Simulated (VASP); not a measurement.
# ZnO in VASP: a series of runs

ZnO is run at these levels: LDA; tasks: single point, relaxation of the atoms.

All numbers are computed with VASP 6.6.1; they aren't measurements. Logs are shortened: lines on timing, memory, paths and dates and some standing lists are left out, and cuts for length are marked.

### Step 1. The cell of the first run

The cell holds a slab with vacuum, 8 atoms: a = 3.187 Å, b = 3.187 Å, c = 23.687 Å, α = 90.00°, β = 90.00°, γ = 120.00°.

### Step 2. Single point, LDA

INCAR

```
PREC     = Accurate       # precision mode
ENCUT    = 520            # plane-wave cutoff, eV
EDIFF    = 1E-6           # SCF threshold, eV
ISMEAR   = 0              # smearing method
SIGMA    = 0.05           # smearing width, eV
LREAL    = False          # projectors in reciprocal space
LASPH    = True           # aspherical terms in the spheres
NELM     = 120            # most SCF steps
ALGO     = Normal         # electronic algorithm
ISIF     = 2              # what is computed and relaxed
LWAVE    = False          # write WAVECAR
LCHARG   = False          # write CHGCAR
LDIPOL   = True         
IDIPOL   = 3            
DIPOL    = 0.5 0.5 0.345
NBANDS   = 46             # bands
GGA_COMPAT= False        
NELMDL   = -8
```

KPOINTS

```
regular mesh
0
Gamma
  9 9 1
```

POSCAR

```
ZnO
1.0
    3.1873336251      0.0000000000      0.0000000000
   -1.5936668126      2.7603118897      0.0000000000
    0.0000000000      0.0000000000     23.6871766474
O Zn
4 4
Direct
    0.3333333333      0.6666666667      0.1688677405
    0.6666666667      0.3333333333      0.2776361956
    0.3333333333      0.6666666667      0.3900077075
    0.6666666667      0.3333333333      0.4989401734
    0.6666666667      0.3333333333      0.1953153449
    0.3333333333      0.6666666667      0.3040838000
    0.6666666667      0.3333333333      0.4102106352
    0.3333333333      0.6666666667      0.5145052460
```

Potentials or basis: VASP PAW LDA potentials, release 64 (O, Zn).

Launch:

```console
cat potpaw_LDA.64/O/POTCAR potpaw_LDA.64/Zn/POTCAR > POTCAR
mpirun -np 1 vasp_std > vasp.out
```

OUTCAR:

```text
PREC = Accurate
   ENCUT = 520
   EDIFF = 1E-6
   ISMEAR = 0
   LREAL = False
   LASPH = True
   NELM = 120
   ISIF = 2
   NELMDL = -8

 ion  position               nearest neighbor table
   1  0.333  0.667  0.169-   5 1.94   5 1.94   5 1.94
   2  0.667  0.333  0.278-   6 1.94   6 1.94   6 1.94   5 1.95
   3  0.333  0.667  0.390-   7 1.90   7 1.90   7 1.90   6 2.04
   4  0.667  0.333  0.499-   8 1.88   8 1.88   8 1.88   7 2.10
   5  0.667  0.333  0.195-   1 1.94   1 1.94   1 1.94   2 1.95
   6  0.333  0.667  0.304-   2 1.94   2 1.94   2 1.94   3 2.04
   7  0.667  0.333  0.410-   3 1.90   3 1.90   3 1.90   4 2.10
   8  0.333  0.667  0.515-   4 1.88   4 1.88   4 1.88

  LATTYP: Found a hexagonal cell.
 ALAT       =     3.1873336251
 C/A-ratio  =     7.4316590083

  Lattice vectors:

 A1 = (   3.1873336251,   0.0000000000,   0.0000000000)
 A2 = (  -1.5936668126,   2.7603118897,   0.0000000000)
 A3 = (   0.0000000000,   0.0000000000,  23.6871766474)

Analysis of symmetry for initial positions (statically):
=====================================================================
 Subroutine PRICEL returns:
 Original cell was already a primitive cell.

 Routine SETGRP: Setting up the symmetry group for a
 hexagonal supercell.

 Subroutine GETGRP returns: Found  6 space group operations
 (whereof  6 operations were pure point group operations)
 out of a pool of 24 trial point group operations.

The static configuration has the point symmetry C_3v.

Analysis of symmetry for dynamics (positions and initial velocities):
=====================================================================
 Subroutine PRICEL returns:
 Original cell was already a primitive cell.

 Routine SETGRP: Setting up the symmetry group for a
 hexagonal supercell.

 Subroutine GETGRP returns: Found  6 space group operations
 (whereof  6 operations were pure point group operations)
 out of a pool of 24 trial point group operations.

The dynamic configuration has the point symmetry C_3v.

 Subroutine INISYM returns: Found  6 space group operations
 (whereof  6 operations are pure point group operations),
 and found     1 'primitive' translations

----------------------------------------------------------------------------------------

                                     Primitive cell

  volume of cell :     208.4006

  direct lattice vectors                    reciprocal lattice vectors
     3.187333625  0.000000000  0.000000000     0.313741866  0.181138951  0.000000000
    -1.593666813  2.760311890  0.000000000     0.000000000  0.362277902  0.000000000
[... 101 lines left out ...]
   IALGO  =     38    algorithm
   IMIX   =      4    mixing-type and parameters
     AMIX     =   0.40;   BMIX     =  1.00
     AMIX_MAG =   1.60;   BMIX_MAG =  1.00
  volume/ion in A,a.u.               =      26.05       175.79
  Fermi-wavevector in a.u.,A,eV,Ry     =   1.148734  2.170792 17.954098  1.319589
  Thomas-Fermi vector in A             =   2.285407
   LORBIT       =      0    0 simple, 1 ext, 2 COOP (PROOUT), +10 PAW based schemes
   GGA     = CA    functional components
   LHFCALC =     F    Hartree Fock is set to
   AEXX    =    0.0000 exact exchange contribution
   IVDW    =     0    specifies the selected vdW correction
   LEPSILON=     F    determine dielectric tensor
   LRPA    =     F    only Hartree local field effects (RPA)
 non-spin polarized calculation
 Gauss-broadening in eV      SIGMA  =   0.05
  energy-cutoff  :      520.00
  volume of cell :      208.40
 maximum number of plane-waves:      5658
 NGX is ok and might be reduce to    24
   NGX = 11   NGY = 11   NGZ = 89

 dipolmoment           0.000000      0.000000      0.016162 electrons x Angstroem

 number of electron      71.9999967 magnetization

 dipolmoment           0.000000      0.000000     -0.251844 electrons x Angstroem

 Free energy of the ion-electron system (eV)
  ---------------------------------------------------
  ext. energy  EPLUGINS =         0.00000000
  ---------------------------------------------------
  free energy    TOTEN  =       -39.98056818 eV

  energy without entropy =      -39.97740101  energy(sigma->0) =      -39.97898459

 E-fermi :  -2.2102     XC(G=0):  -5.7950

 val. band max:       -2.2588115396   @ k =   0.2222  -0.0000   0.0000
 cond. band min:      -2.1910092177   @ k =   0.1111   0.1111   0.0000
 fundamental gap:      0.0678023219
 Fermi energy:        -2.2102061454

 k-point     1 :       0.0000    0.0000    0.0000
  band No.  band energies     occupation
      1     -22.9402      2.00000
      2     -22.1045      2.00000
      3     -20.7556      2.00000
      4     -18.6199      2.00000
      5     -11.3527      2.00000
      6     -11.3527      2.00000
[... 577 lines left out ...]
     45       5.3671      0.00000
     46       5.9255      0.00000

------------------------ aborting loop because EDIFF is reached ----------------------------------------

 vacuum level on the upper side and lower side of the slab       (xc-potential included)        -2.830         2.233

  FORCE on cell =-STRESS in cart. coord.  units (eV):
  Direction    XX          YY          ZZ          XY          YZ          ZX
  --------------------------------------------------------------------------------------
  -------------------------------------------------------------------------------------
  Total        1.1208609      1.1208609      0.0220752     -0.0000000      0.0000000      0.0000000
  in kB        8.6171436      8.6171436      0.1697131     -0.0000000      0.0000000      0.0000000
  external PRESSURE =       5.8013334 kB  Pullay stress =       0.0000000 kB

 VOLUME and BASIS-vectors are now :
 -----------------------------------------------------------------------------
  energy-cutoff  :      520.00
  volume of cell :      208.40
      direct lattice vectors                 reciprocal lattice vectors
     3.187333625  0.000000000  0.000000000     0.313741866  0.181138951  0.000000000
    -1.593666813  2.760311890  0.000000000     0.000000000  0.362277902  0.000000000
     0.000000000  0.000000000 23.687176647     0.000000000  0.000000000  0.042216935

 POSITION                                       TOTAL-FORCE (eV/Angst)
 -----------------------------------------------------------------------------------
     -0.00000      1.84021      4.00000        -0.000000      0.000000      1.503660
      1.59367      0.92010      6.57642         0.000000     -0.000000      1.392852
     -0.00000      1.84021      9.23818        -0.000000      0.000000     -0.015540
      1.59367      0.92010     11.81848         0.000000     -0.000000     -0.031651
      1.59367      0.92010      4.62647        -0.000000      0.000000     -2.144622
     -0.00000      1.84021      7.20289        -0.000000      0.000000     -0.812650
      1.59367      0.92010      9.71673        -0.000000      0.000000      0.042970
     -0.00000      1.84021     12.18718         0.000000      0.000000      0.064981
 -----------------------------------------------------------------------------------
    total drift:                                0.000000     -0.000001     -0.001774

  FREE ENERGIE OF THE ION-ELECTRON SYSTEM (eV)
  ---------------------------------------------------
  free  energy   TOTEN  =       -39.9805681767 eV

  energy  without entropy=      -39.9774010123  energy(sigma->0) =      -39.97898459

 vacuum level on the upper side and lower side of the slab         0.806         5.985
```

stdout:

```text
POSCAR found type information on POSCAR O Zn
 POSCAR found :  2 types and       8 ions
 scaLAPACK will be used
 LDA part: xc-table for (Slater(with rela. corr.)+CA(PZ))
 , standard interpolation
 POSCAR, INCAR and KPOINTS ok, starting setup
 FFT: planning ... GRIDC
 FFT: planning ... GRID_SOFT
 FFT: planning ... GRID
 WAVECAR not read
 entering main loop
```

Wall time 2.7 min (1 thread of Intel Xeon Platinum 8488C (Sapphire Rapids), shared host); peak memory 0.28 GiB.

Results:

```
Free energy            : -39.9806 eV
Largest force          : 2.145 eV/Å
Band gap on the k mesh : zero (bands 36 and 37 overlap by 0.41 eV)
```

Forces in eV/Å, atoms in the order of the input:
```
O    0.000  0.000  1.504
O    0.000  0.000  1.393
O    0.000  0.000 -0.016
O    0.000  0.000 -0.032
Zn   0.000  0.000 -2.145
Zn   0.000  0.000 -0.813
Zn   0.000  0.000  0.043
Zn   0.000  0.000  0.065
```

Levels at points of the mesh, in eV from the Fermi level:
| k point | band 34 | band 35 | band 36 | band 37 | band 38 | band 39 |
| --- | --- | --- | --- | --- | --- | --- |
| (0.00, 0.00, 0.00) | -1.23 | -0.48 | 0.43 | 0.43 | 0.81 | 2.16 |

### Step 3. Single point, LDA

This run uses another cell than the first one.

INCAR

```
ALGO     = Normal         # electronic algorithm
DIPOL    = 0.5 0.5 0.500
EDIFF    = 1E-6           # SCF threshold, eV
ENCUT    = 520            # plane-wave cutoff, eV
GGA_COMPAT= False        
IDIPOL   = 3            
ISIF     = 2              # what is computed and relaxed
ISMEAR   = 0              # smearing method
LASPH    = True           # aspherical terms in the spheres
LCHARG   = True           # write CHGCAR
LDIPOL   = True         
LELF     = True           # ELF
LREAL    = False          # projectors in reciprocal space
LVACPOTAV= True         
LVHAR    = True         
LWAVE    = False          # write WAVECAR
NBANDS   = 46             # bands
NELM     = 120            # most SCF steps
NELMDL   = -8           
PREC     = Accurate       # precision mode
SIGMA    = 0.05           # smearing width, eV
```

KPOINTS

```
k-points
0
Gamma
  9 9 1
```

POSCAR

```
ZnO
1.0
    3.1873336251      0.0000000000      0.0000000000
   -1.5936668126      2.7603118897      0.0000000000
    0.0000000000      0.0000000000     22.3557219064
O Zn
4 4
Direct
    0.3333333333      0.6666666667      0.3131189424
    0.6666666667      0.3333333333      0.4283653934
    0.3333333333      0.6666666667      0.5474294909
    0.6666666667      0.3333333333      0.6628497208
    0.6666666667      0.3333333333      0.3411417045
    0.3333333333      0.6666666667      0.4563881555
    0.6666666667      0.3333333333      0.5688356579
    0.3333333333      0.6666666667      0.6793418128
```

Potentials or basis: VASP PAW LDA potentials, release 64 (O, Zn).

Launch:

```console
cat potpaw_LDA.64/O/POTCAR potpaw_LDA.64/Zn/POTCAR > POTCAR
mpirun -np 1 vasp_std > vasp.out
```

It took 1.8 min on 1 thread of Intel Xeon 6975P-C (Granite Rapids), shared host; peak memory 0.27 GiB.

The run converged. Its results:

```
Free energy            : -39.9805 eV
Largest force          : 2.143 eV/Å
Band gap on the k mesh : zero (bands 36 and 37 overlap by 0.41 eV)
```

Forces in eV/Å, atoms in the order of the input:
```
O    0.000  0.000  1.505
O    0.000  0.000  1.393
O    0.000  0.000 -0.016
O    0.000  0.000 -0.032
Zn   0.000  0.000 -2.143
Zn   0.000  0.000 -0.813
Zn   0.000  0.000  0.042
Zn   0.000  0.000  0.065
```

Levels at points of the mesh, in eV from the Fermi level:
```
           k point  band 34  band 35  band 36  band 37  band 38  band 39
(0.00, 0.00, 0.00)    -1.23    -0.48     0.43     0.43     0.81     2.16
```

### Step 4. Relaxation of the atoms, LDA

This run uses another cell than the first one.

INCAR

```
ALGO     = Normal         # electronic algorithm
DIPOL    = 0.5 0.5 0.500
EDIFF    = 1E-7           # SCF threshold, eV
EDIFFG   = -0.03          # ionic threshold
ENCUT    = 520            # plane-wave cutoff, eV
GGA      = CA             # functional
GGA_COMPAT= F            
IBRION   = 2              # ionic algorithm
IDIPOL   = 3            
ISIF     = 2              # what is computed and relaxed
ISMEAR   = 0              # smearing method
LASPH    = T              # aspherical terms in the spheres
LCHARG   = F              # write CHGCAR
LDIPOL   = T            
LREAL    = F              # projectors in reciprocal space
LWAVE    = F              # write WAVECAR
NELM     = 120            # most SCF steps
NELMDL   = -8           
NELMIN   = 4            
NSW      = 70             # ionic steps
PREC     = Accurate       # precision mode
SIGMA    = 0.05           # smearing width, eV
```

KPOINTS is that of step 3.

POSCAR

```
ZnO
1.0
    3.1873336251      0.0000000000      0.0000000000
   -1.5936668126      2.7603118897      0.0000000000
    0.0000000000      0.0000000000     22.3557219064
O Zn
4 4
Selective dynamics
Direct
    0.3333333333      0.6666666667      0.3131189424  F F F
    0.6666666667      0.3333333333      0.4283653934  F F F
    0.3333333333      0.6666666667      0.5436118445  T T T
    0.6666666667      0.3333333333      0.6588582955  T T T
    0.6666666667      0.3333333333      0.3411417045  F F F
    0.3333333333      0.6666666667      0.4563881555  F F F
    0.6666666667      0.3333333333      0.5716346066  T T T
    0.3333333333      0.6666666667      0.6868810576  T T T
```

Launch:

```console
cat potpaw_LDA.64/O/POTCAR potpaw_LDA.64/Zn/POTCAR > POTCAR
mpirun -np 1 vasp_std > vasp.out
```

Run time: 8.4 min. Hardware: 1 thread of Intel Xeon 6975P-C (Granite Rapids), shared host; peak memory 0.28 GiB.

It converged, with:

```
Free energy               : -39.9818 eV
Energy gained by relaxing : 14.8 meV/atom
Ionic steps               : 8
Band gap on the k mesh    : zero (bands 36 and 37 overlap by 0.41 eV)
```

The path:
```tsv
step	energy change (eV)	largest force on free atoms (eV/Å)	pressure (GPa)
1	0.0000	1.0546	-0.82
2	-0.0808	0.4153	-0.51
3	-0.1010	0.3751	-0.05
4	-0.1015	0.3320	-0.11
5	-0.1107	0.2163	0.00
6	-0.1176	0.0679	0.21
7	-0.1176	0.0675	0.23
8	-0.1180	0.0241	0.24
```

Final structure:
```
O Zn
1.0
     3.18733    0.00000    0.00000
    -1.59367    2.76031    0.00000
     0.00000    0.00000   22.35572
O Zn
4 4
Cartesian
  0.0000 1.8402 7.0000
  1.5937 0.9201 9.5764
  0.0000 1.8402 12.2451
  1.5937 0.9201 14.8493
  1.5937 0.9201 7.6265
  0.0000 1.8402 10.2029
  1.5937 0.9201 12.7467
  0.0000 1.8402 15.2460
```

Levels at points of the mesh, in eV from the Fermi level:
| k point | band 32 | band 33 | band 34 | band 35 | band 36 | band 37 | band 38 | band 39 | band 40 | band 41 |
| --- | --- | --- | --- | --- | --- | --- | --- | --- | --- | --- |
| (0.00, 0.00, 0.00) | -1.50 | -1.18 | -1.18 | -0.47 | 0.43 | 0.43 | 0.85 | 2.18 | 2.87 | 3.97 |

### Step 5. The runs side by side

```tsv
task	cell	atoms held fixed (from 0)	gap on the mesh (eV)	largest force (eV/Å)
single point	a = 3.187, b = 3.187, c = 23.687 Å, angles 90.0, 90.0, 120.0°, 8 atoms, atomic positions A	-	none	2.14
single point	a = 3.187, b = 3.187, c = 22.356 Å, angles 90.0, 90.0, 120.0°, 8 atoms, atomic positions A	-	none	2.14
relaxation of the atoms	atoms relaxed from a = 3.187, b = 3.187, c = 22.356 Å, angles 90.0, 90.0, 120.0°, 8 atoms, atomic positions B	[0, 4, 1, 5]	none	-
```

Alike in all rows: level LDA; potentials or basis VASP PAW LDA potentials, release 64 (O, Zn); no spin polarisation; k mesh 9 × 9 × 1; cutoff (eV) 520; smearing gaussian 0.05 eV.

Total energies depend on the potentials used, so only differences within one code and one set of settings carry meaning.
